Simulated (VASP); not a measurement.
# Au2O4F11 (a cell with a defect) in VASP: notebook

Runs on Au2O4F11 (a cell with a defect). Level: PBE+D3(BJ). Tasks: single point.

Program: VASP 6.6.1. These are calculated values, not measurements. Logs are shortened: lines on timing, memory, paths and dates and some standing lists are left out, and cuts for length are marked.

## 1. Starting point

The cell holds a defect, 17 atoms: a = 6.452 Å, b = 7.129 Å, c = 6.352 Å, α = 71.19°, β = 68.51°, γ = 70.50°.

## 2. Single point, PBE+D3(BJ)

Input file INCAR:

```
SYSTEM = Au2O4F11
PREC = Accurate
ENCUT = 520
EDIFF = 1E-7
ISMEAR = -1
SIGMA = 0.05
LREAL = Auto
LASPH = .TRUE.
NELM = 100
ALGO = Fast
ISIF = 2
LWAVE = .FALSE.
LCHARG = .TRUE.
GGA = PE
IVDW = 12
LELF = .TRUE.
LVHAR = .TRUE.
NELECT = 122.0
NBANDS = 76
```

Input file KPOINTS:

```
regular mesh
0
G
  2 2 2
  0 0 0
```

Input file POSCAR:

```
Au2O4F11
1.0
   -1.1192610000      3.9226340000      4.9994490000
    4.9753500000     -1.0372250000      4.9994490000
    3.9689130000      4.9598590000      0.0000000000
Au O F
2 4 11
Direct
   -0.0055870481     -0.0048941070      0.0046855474
    0.5065980664      0.5066535939      0.4918315166
    0.2832801057      0.1457671753      0.3025064189
    0.2260111942      0.3165886003      0.2094846681
    0.7718015231      0.6905996335      0.7824239175
    0.6901725565      0.8649588190      0.7216863574
    0.4288119326      0.7913625306      0.5341379128
    0.0970905119      0.7171992229      0.9508025170
    0.5084079886      0.4133135851      0.8197613523
   -0.0001049858      0.0736130864      0.6819075208
    0.6800355493      1.0005096467      0.0713171587
    0.8401752692      0.5110136318      0.4239709309
    0.9214291749      0.2663817218      0.0416681948
    0.5700584945      0.2276094085      0.4549627996
   -0.0132257562      0.9194856260      0.3309556339
    0.4888659244      0.6012542068      0.1787941549
    0.3010905441      0.0188847172      0.9407968443
```

Potentials or basis: VASP PAW PBE potentials, release 64 (Au, O, F).

Launch:

```console
cat potpaw_PBE.64/Au/POTCAR potpaw_PBE.64/O/POTCAR potpaw_PBE.64/F/POTCAR > POTCAR
mpirun -np 1 vasp_std > vasp.out
```

OUTCAR:

```text
SYSTEM = Au2O4F11
   PREC = Accurate
   ENCUT = 520
   EDIFF = 1E-7
   ISMEAR = -1
   LREAL = Auto
   LASPH = .TRUE.
   NELM = 100
   ISIF = 2
   GGA = PE
   IVDW = 12
   NELECT = 122.0
 IVDW          = 12

 ion  position               nearest neighbor table
   1  0.994  0.995  0.005-  13 1.90  11 1.90  17 1.92  10 1.93  15 1.95   8 1.97
   2  0.507  0.507  0.492-  16 1.92  14 1.97   9 1.98   7 2.00  12 2.04
   3  0.283  0.146  0.303-   4 1.17
   4  0.226  0.317  0.209-   3 1.17
   5  0.772  0.691  0.782-   6 1.17
   6  0.690  0.865  0.722-   5 1.17
   7  0.429  0.791  0.534-   2 2.00
   8  0.097  0.717  0.951-   1 1.97
   9  0.508  0.413  0.820-   2 1.98
  10  1.000  0.074  0.682-   1 1.93
  11  0.680  0.001  0.071-   1 1.90
  12  0.840  0.511  0.424-   2 2.04
  13  0.921  0.266  0.042-   1 1.90
  14  0.570  0.228  0.455-   2 1.97
  15  0.987  0.919  0.331-   1 1.95
  16  0.489  0.601  0.179-   2 1.92
  17  0.301  0.019  0.941-   1 1.92

  LATTYP: Found a triclinic cell.
 ALAT       =     6.4524641020
 B/A-ratio  =     1.2177930401
 C/A-ratio  =     0.9844858395
 COS(alpha) =     0.0082383563
 COS(beta)  =     0.3662858837
 COS(gamma) =     0.5182674591

  Lattice vectors:

 A1 = (   1.1192610000,  -3.9226340000,  -4.9994490000)
 A2 = (   6.0946110000,  -4.9598590000,   0.0000000000)
 A3 = (  -3.9689130000,  -4.9598590000,   0.0000000000)

Analysis of symmetry for initial positions (statically):
=====================================================================
 Subroutine PRICEL returns:
 Original cell was already a primitive cell.

 Routine SETGRP: Setting up the symmetry group for a
 triclinic supercell.

 Subroutine GETGRP returns: Found  1 space group operations
 (whereof  1 operations were pure point group operations)
 out of a pool of  2 trial point group operations.

The static configuration has the point symmetry C_1 .

Analysis of symmetry for dynamics (positions and initial velocities):
=====================================================================
 Subroutine PRICEL returns:
 Original cell was already a primitive cell.

 Routine SETGRP: Setting up the symmetry group for a
 triclinic supercell.

 Subroutine GETGRP returns: Found  1 space group operations
 (whereof  1 operations were pure point group operations)
 out of a pool of  2 trial point group operations.

The dynamic configuration has the point symmetry C_1 .

 Subroutine INISYM returns: Found  1 space group operations
 (whereof  1 operations are pure point group operations),
 and found     1 'primitive' translations

----------------------------------------------------------------------------------------

                                     Primitive cell

  volume of cell :     249.5408

  direct lattice vectors                    reciprocal lattice vectors
    -1.119261000  3.922634000  4.999449000    -0.099368770  0.079515567  0.115386704
     4.975350000 -1.037225000  4.999449000     0.099368770 -0.079515567  0.084635338
     3.968913000  4.959859000  0.000000000     0.099368770  0.122103067 -0.073557317

  length of vectors
     6.452464102  7.129125727  6.352359538     0.171787571  0.152839845  0.173764180

  position of ions in fractional coordinates (direct lattice)
     0.994412952  0.995105893  0.004685547
     0.506598066  0.506653594  0.491831517
     0.283280106  0.145767175  0.302506419
     0.226011194  0.316588600  0.209484668
     0.771801523  0.690599633  0.782423917
     0.690172557  0.864958819  0.721686357
[... 9 lines left out ...]
     0.488865924  0.601254207  0.178794155
     0.301090544  0.018884717  0.940796844

  ion indices of the primitive-cell ions
   primitive index   ion index
                 1           1
                 2           2
                 3           3
                 4           4
                 5           5
                 6           6
[... 9 lines left out ...]
                16          16
                17          17

----------------------------------------------------------------------------------------

 KPOINTS: regular mesh

Automatic generation of k-mesh.
 Grid dimensions read from file:
 generate k-points for:    2    2    2

 Generating k-lattice:

  Cartesian coordinates                     Fractional coordinates (reciprocal lattice)
    -0.049684385  0.039757784  0.057693352     0.500000000 -0.000000000  0.000000000
     0.049684385 -0.039757784  0.042317669     0.000000000  0.500000000 -0.000000000
     0.049684385  0.061051534 -0.036778658     0.000000000 -0.000000000  0.500000000

  Length of vectors
     0.085893785  0.076419923  0.086882090

  Shift w.r.t. Gamma in fractional coordinates (k-lattice)
     0.000000000  0.000000000  0.000000000

 Subroutine IBZKPT returns following result:
 ===========================================

 Found      8 irreducible k-points:

 Following reciprocal coordinates:
            Coordinates               Weight
  0.000000  0.000000  0.000000      1.000000
  0.500000  0.000000  0.000000      1.000000
  0.000000  0.500000 -0.000000      1.000000
  0.500000  0.500000  0.000000      1.000000
  0.000000  0.000000  0.500000      1.000000
  0.500000  0.000000  0.500000      1.000000
  0.000000  0.500000  0.500000      1.000000
  0.500000  0.500000  0.500000      1.000000
   k-points           NKPTS =      8   k-points in BZ     NKDIM =      8   number of bands    NBANDS=     76
   number of dos      NEDOS =    301   number of ions     NIONS =     17
   total plane-waves  NPLWV = 124416
   dimension x,y,z NGX =    48 NGY =   54 NGZ =   48
   dimension x,y,z NGXF=    96 NGYF=  108 NGZF=   96
   ions per type =               2   4  11
   NGX,Y,Z   is equivalent  to a cutoff of  12.37, 12.59, 12.56 a.u.
   NGXF,Y,Z  is equivalent  to a cutoff of  24.73, 25.18, 25.12 a.u.
 SYSTEM =  Au2O4F11
   PREC   = accura    normal or accurate (medium, high low for compatibility)
   ISTART =      0    job   : 0-new  1-cont  2-samecut
   ICHARG =      2    charge: 1-file 2-atom 10-const
   ISPIN  =      1    spin polarized calculation?
   LNONCOLLINEAR =      F non collinear calculations
   LSORBIT =      F    spin-orbit coupling
   LASPH  =      T    aspherical Exc in radial PAW
   ENCUT  =  520.0 eV  38.22 Ry    6.18 a.u.  12.00 13.26 11.81*2*pi/ulx,y,z
   NELM   =    100;   NELMIN=  2; NELMDL= -5     # of ELM steps
   EDIFF  = 0.1E-06   stopping-criterion for ELM
   LREAL  =      T    real-space projection
   EDIFFG = 0.1E-05   stopping-criterion for IOM
   NSW    =      0    number of steps for IOM
   IBRION =     -1    ionic relax: 0-MD 1-quasi-New 2-CG
   NFREE  =      0    steps in history (QN), initial steepest desc. (CG)
   ISIF   =      2    stress and relaxation
   ISYM   =      2    0-nonsym 1-usesym 2-fastsym
   POTIM  = 0.5000    time-step for ionic-motion
   TEBEG  =    0.0;   TEEND  =   0.0 temperature during run
   PSTRESS=    0.0 pullay stress
   NELECT =     122.0000    total number of electrons
   NUPDOWN=      -1.0000    fix difference up-down
   EMIN   =  10.00;   EMAX   =-10.00  energy-range for DOS
   EFERMI =   0.00;   METHOD = LEGACY
   ISMEAR =    -1;   SIGMA  =   0.05  broadening in eV -4-tet -1-fermi 0-gaus
   EFERMI_NEDOS =   21; number of points for ismear=-14 and -15
   IALGO  =     68    algorithm
   IMIX   =      4    mixing-type and parameters
     AMIX     =   0.40;   BMIX     =  1.00
     AMIX_MAG =   1.60;   BMIX_MAG =  1.00
  volume/ion in A,a.u.               =      14.68        99.06
  Fermi-wavevector in a.u.,A,eV,Ry     =   1.289677  2.437136 22.630115  1.663267
  Thomas-Fermi vector in A             =   2.421555
   LORBIT       =      0    0 simple, 1 ext, 2 COOP (PROOUT), +10 PAW based schemes
   GGA     = PE    functional components
   LHFCALC =     F    Hartree Fock is set to
   AEXX    =    0.0000 exact exchange contribution
   IVDW    =    12    specifies the selected vdW correction
   LEPSILON=     F    determine dielectric tensor
   LRPA    =     F    only Hartree local field effects (RPA)
 non-spin polarized calculation
 RMM-DIIS sequential band-by-band and
  energy-cutoff  :      520.00
  volume of cell :      249.54
 maximum number of plane-waves:      6742
 NGX is ok and might be reduce to    48
   NGX = 23   NGY = 27   NGZ = 23

 number of electron     121.9999982 magnetization

 Free energy of the ion-electron system (eV)
  ---------------------------------------------------
  ext. energy  EPLUGINS =         0.00000000
  ---------------------------------------------------
  free energy    TOTEN  =       -53.13564514 eV

  energy without entropy =      -52.96231409  energy(sigma->0) =      -53.04897962

 E-fermi :  -2.3422     XC(G=0):  -8.6149

 val. band max:       -2.3428434966   @ k =   0.5000   0.5000   0.0000
 cond. band min:      -2.3397291944   @ k =   0.0000   0.0000   0.0000
 fundamental gap:      0.0031143022
 Fermi energy:        -2.3421727186

 k-point     1 :       0.0000    0.0000    0.0000
  band No.  band energies     occupation
      1     -30.8508      2.00000
      2     -30.7606      2.00000
      3     -23.8798      2.00000
      4     -23.5373      2.00000
      5     -23.5035      2.00000
      6     -23.3527      2.00000
[... 65 lines left out ...]
     72       8.4917      0.00000
     73       8.6601      0.00000

 k-point     2 :       0.5000    0.0000    0.0000
  band No.  band energies     occupation
      1     -30.8507      2.00000
      2     -30.7606      2.00000
      3     -23.8263      2.00000
      4     -23.5535      2.00000
      5     -23.4840      2.00000
      6     -23.3981      2.00000
[... 65 lines left out ...]
     72       8.3911      0.00000
     73       8.7430      0.00000

 k-point     3 :       0.0000    0.5000   -0.0000
  band No.  band energies     occupation
      1     -30.8507      2.00000
      2     -30.7605      2.00000
      3     -23.8711      2.00000
      4     -23.5485      2.00000
      5     -23.5017      2.00000
      6     -23.3545      2.00000
[... 65 lines left out ...]
     72       8.3258      0.00000
     73       8.8453      0.00000

 k-point     4 :       0.5000    0.5000    0.0000
  band No.  band energies     occupation
      1     -30.8508      2.00000
      2     -30.7605      2.00000
      3     -23.8289      2.00000
      4     -23.5470      2.00000
      5     -23.4790      2.00000
      6     -23.4010      2.00000
[... 65 lines left out ...]
     72       8.0655      0.00000
     73       8.7438      0.00000

 k-point     5 :       0.0000    0.0000    0.5000
  band No.  band energies     occupation
      1     -30.8507      2.00000
      2     -30.7605      2.00000
      3     -23.8596      2.00000
      4     -23.5185      2.00000
      5     -23.4598      2.00000
      6     -23.3559      2.00000
[... 65 lines left out ...]
     72       8.5568      0.00000
     73       8.8073      0.00000

 k-point     6 :       0.5000    0.0000    0.5000
  band No.  band energies     occupation
      1     -30.8507      2.00000
      2     -30.7605      2.00000
      3     -23.8139      2.00000
      4     -23.5185      2.00000
      5     -23.4437      2.00000
      6     -23.4058      2.00000
[... 65 lines left out ...]
     72       8.3627      0.00000
     73       8.4970      0.00000

 k-point     7 :       0.0000    0.5000    0.5000
  band No.  band energies     occupation
      1     -30.8506      2.00000
      2     -30.7604      2.00000
      3     -23.8583      2.00000
      4     -23.5189      2.00000
      5     -23.4560      2.00000
      6     -23.3598      2.00000
[... 65 lines left out ...]
     72       8.1294      0.00000
     73       8.7306      0.00000

 k-point     8 :       0.5000    0.5000    0.5000
  band No.  band energies     occupation
      1     -30.8507      2.00000
      2     -30.7606      2.00000
      3     -23.8133      2.00000
      4     -23.5287      2.00000
      5     -23.4424      2.00000
      6     -23.3894      2.00000
[... 65 lines left out ...]
     72       8.3169      0.00000
     73       8.4018      0.00000
 [bands above 73 left out]

------------------------ aborting loop because EDIFF is reached ----------------------------------------

 Edisp (eV)   -1.23019

 E8    (eV) :    -0.3684

  FORCE on cell =-STRESS in cart. coord.  units (eV):
  Direction    XX          YY          ZZ          XY          YZ          ZX
  --------------------------------------------------------------------------------------
  -------------------------------------------------------------------------------------
  Total     -12.19499    -8.69767    -8.87280    -1.19898     0.30419    -2.33036
  in kB     -78.29798   -55.84341   -56.96784    -7.69803     1.95304   -14.96208
  external pressure =      -63.70 kB  Pullay stress =        0.00 kB

 VOLUME and BASIS-vectors are now :
 -----------------------------------------------------------------------------
  energy-cutoff  :      520.00
  volume of cell :      249.54
      direct lattice vectors                 reciprocal lattice vectors
    -1.119261000  3.922634000  4.999449000    -0.099368770  0.079515567  0.115386704
     4.975350000 -1.037225000  4.999449000     0.099368770 -0.079515567  0.084635338
     3.968913000  4.959859000  0.000000000     0.099368770  0.122103067 -0.073557317

 POSITION                                       TOTAL-FORCE (eV/Angst)
 -----------------------------------------------------------------------------------
      3.85659      2.89181      9.94650        -0.664296      0.683225      0.327074
      3.90580      3.90110      5.06570         0.612333      1.187802      0.616405
      1.60880      2.46040      2.14500         0.230495     -0.271718      0.308482
      2.15360      1.59720      2.71270        -0.007154     -0.007331     -0.301591
      5.67750      6.19190      7.31120         0.578537     -0.326054      0.226565
      6.39530      5.38960      7.77480        -0.536445      0.421052     -0.390359
[... 9 lines left out ...]
      3.15390      2.18080      5.45000        -0.044060     -0.276872     -0.040516
      3.49090      5.82770      1.59970        -0.571783      0.153859      0.202066
 -----------------------------------------------------------------------------------
    total drift:                               -0.006413     -0.009878     -0.001675

  FREE ENERGIE OF THE ION-ELECTRON SYSTEM (eV)
  ---------------------------------------------------
  free  energy   TOTEN  =       -54.3658396142 eV

  energy  without entropy=      -54.1925085596  energy(sigma->0) =      -54.27917409
```

It took 8.1 min on 1 thread of AMD EPYC 7R43 (Zen 3), shared host; peak memory 0.38 GiB.

What came out:

```
Free energy                : -54.3658 eV
Largest force              : 1.472 eV/Å
Band gap on the k mesh     : none (metal or under the smearing width)
Dispersion energy per atom : -0.072 eV
```

Forces in eV/Å, atoms in the order of the input:
```
Au  -0.664  0.683  0.327
Au   0.612  1.188  0.616
O    0.230 -0.272  0.308
O   -0.007 -0.007 -0.302
O    0.579 -0.326  0.227
O   -0.536  0.421 -0.390
F   -1.033  0.183 -0.618
F    0.728 -0.026 -0.118
F   -0.273 -0.640 -0.015
F    0.125 -0.069  0.136
F   -0.054 -0.105 -0.655
F   -0.160  0.001  0.049
F    0.653 -0.504  0.250
F    0.765 -0.238  0.152
F   -0.347 -0.167 -0.129
F   -0.044 -0.277 -0.041
F   -0.572  0.154  0.202
```

Caveat: the k mesh is coarse (spacing up to 0.55 Å⁻¹), so the values aren't converged; the cell carries a net charge on a neutralising background, which shifts energy and pressure; the cell is charged against a uniform background, so pressure and absolute levels hang on convention; the standard files for N, O and F lose accuracy on very short bonds. The run has no spin-orbit coupling, so splittings on Au are missing.

## 3. Single point, PBE+D3(BJ)

Input file INCAR:

```
ALGO = Fast ; EDIFF = 1E-6
ENCUT = 520 ; GGA = PE
ISIF = 2 ; ISMEAR = -1
IVDW = 12 ; LASPH = True
LCHARG = False ; LREAL = Auto
LWAVE = False ; NBANDS = 76
NELECT = 122.0 ; NELM = 100
PREC = Accurate ; SIGMA = 0.05
```

Input file KPOINTS:

```
k-points
0
Gamma
  2 2 2
```

Input file POSCAR:

```
Au2O4F11
1.0
   -1.1192610000      3.9226340000      4.9994490000
    4.9753500000     -1.0372250000      4.9994490000
    3.9689130000      4.9598590000      0.0000000000
Au O F
2 4 11
Direct
   -0.0109744641     -0.0018069444      0.0070313689
    0.5130339032      0.5078185948      0.4886586312
    0.2804640666      0.1358618125      0.2956861042
    0.2371313785      0.3055484248      0.2215471966
    0.7601658260      0.7251778589      0.7935951990
    0.6668084997      0.8967238016      0.7321697356
    0.4341540066      0.7693386183      0.5486143821
    0.0965675868      0.7375043279      0.9312479704
    0.5354566403      0.4021866880      0.8091878549
    0.0102319491      0.0679166628      0.6786097486
    0.6624170206      0.9866447060      0.0900535737
    0.8611437060      0.5264092024      0.4016148856
    0.9087125184      0.2760380411      0.0458817350
    0.5459125396      0.2441145214      0.4427316575
   -0.0211589059      0.9232983217      0.3236113659
    0.4704117993      0.6045466611      0.1796417182
    0.3090900903      0.0131254178      0.9510283889
```

Potentials or basis: VASP PAW PBE potentials, release 64 (Au, O, F).

Launch:

```console
cat potpaw_PBE.64/Au/POTCAR potpaw_PBE.64/O/POTCAR potpaw_PBE.64/F/POTCAR > POTCAR
mpirun -np 1 vasp_std > vasp.out
```

It took 6.1 min on 1 thread of AMD EPYC 7R43 (Zen 3), shared host; peak memory 0.39 GiB.

The run converged. Its results:

```
Free energy                : -54.0811 eV
Largest force              : 4.262 eV/Å
Band gap on the k mesh     : none (metal or under the smearing width)
Dispersion energy per atom : -0.072 eV
```

Forces on the atoms (eV/Å):
```
Au   0.230 -1.094  1.116
Au  -0.959  0.907  0.032
O   -2.047  2.334 -2.317
O    2.358 -2.722  2.280
O    0.653 -0.666  0.149
O   -0.811  0.844 -0.321
F    0.634 -0.275  0.610
F   -0.336  0.645 -0.974
F   -0.245 -0.679 -0.052
F    0.538 -0.270  0.125
F   -0.515  0.453  0.996
F   -0.141 -0.163 -0.439
F   -0.200 -0.085 -0.212
F    0.173  0.196 -0.014
F    0.359  0.904 -0.420
F    0.272  0.265  0.077
F    0.036 -0.596 -0.634
```

Levels at points of the mesh, in eV from the Fermi level:
```csv
k point,band 59,band 60,band 61,band 62,band 63,band 64
"(0.00, 0.00, 0.00)",-0.29,-0.12,-0.10,0.02,0.08,0.19
"(0.50, 0.00, 0.00)",-0.30,-0.26,0.02,0.10,0.13,0.17
"(0.00, 0.50, 0.00)",-0.28,-0.20,-0.11,0.04,0.11,0.17
"(0.50, 0.50, 0.00)",-0.24,-0.15,0.01,0.07,0.10,0.19
"(0.00, 0.00, 0.50)",-0.31,-0.14,-0.09,0.04,0.12,0.19
"(0.50, 0.00, 0.50)",-0.21,-0.16,-0.02,0.10,0.12,0.17
"(0.00, 0.50, 0.50)",-0.21,-0.15,-0.03,0.05,0.11,0.18
"(0.50, 0.50, 0.50)",-0.29,-0.16,-0.03,0.05,0.10,0.20
```

Caveat: the k mesh is coarse (spacing up to 0.55 Å⁻¹), so the values aren't converged; the cell carries a net charge on a neutralising background, which shifts energy and pressure; the cell is charged against a uniform background, so pressure and absolute levels hang on convention; the standard files for N, O and F lose accuracy on very short bonds. Spin-orbit coupling is left out, which matters for the levels of Au.

(Continued in part 2 of 2.)
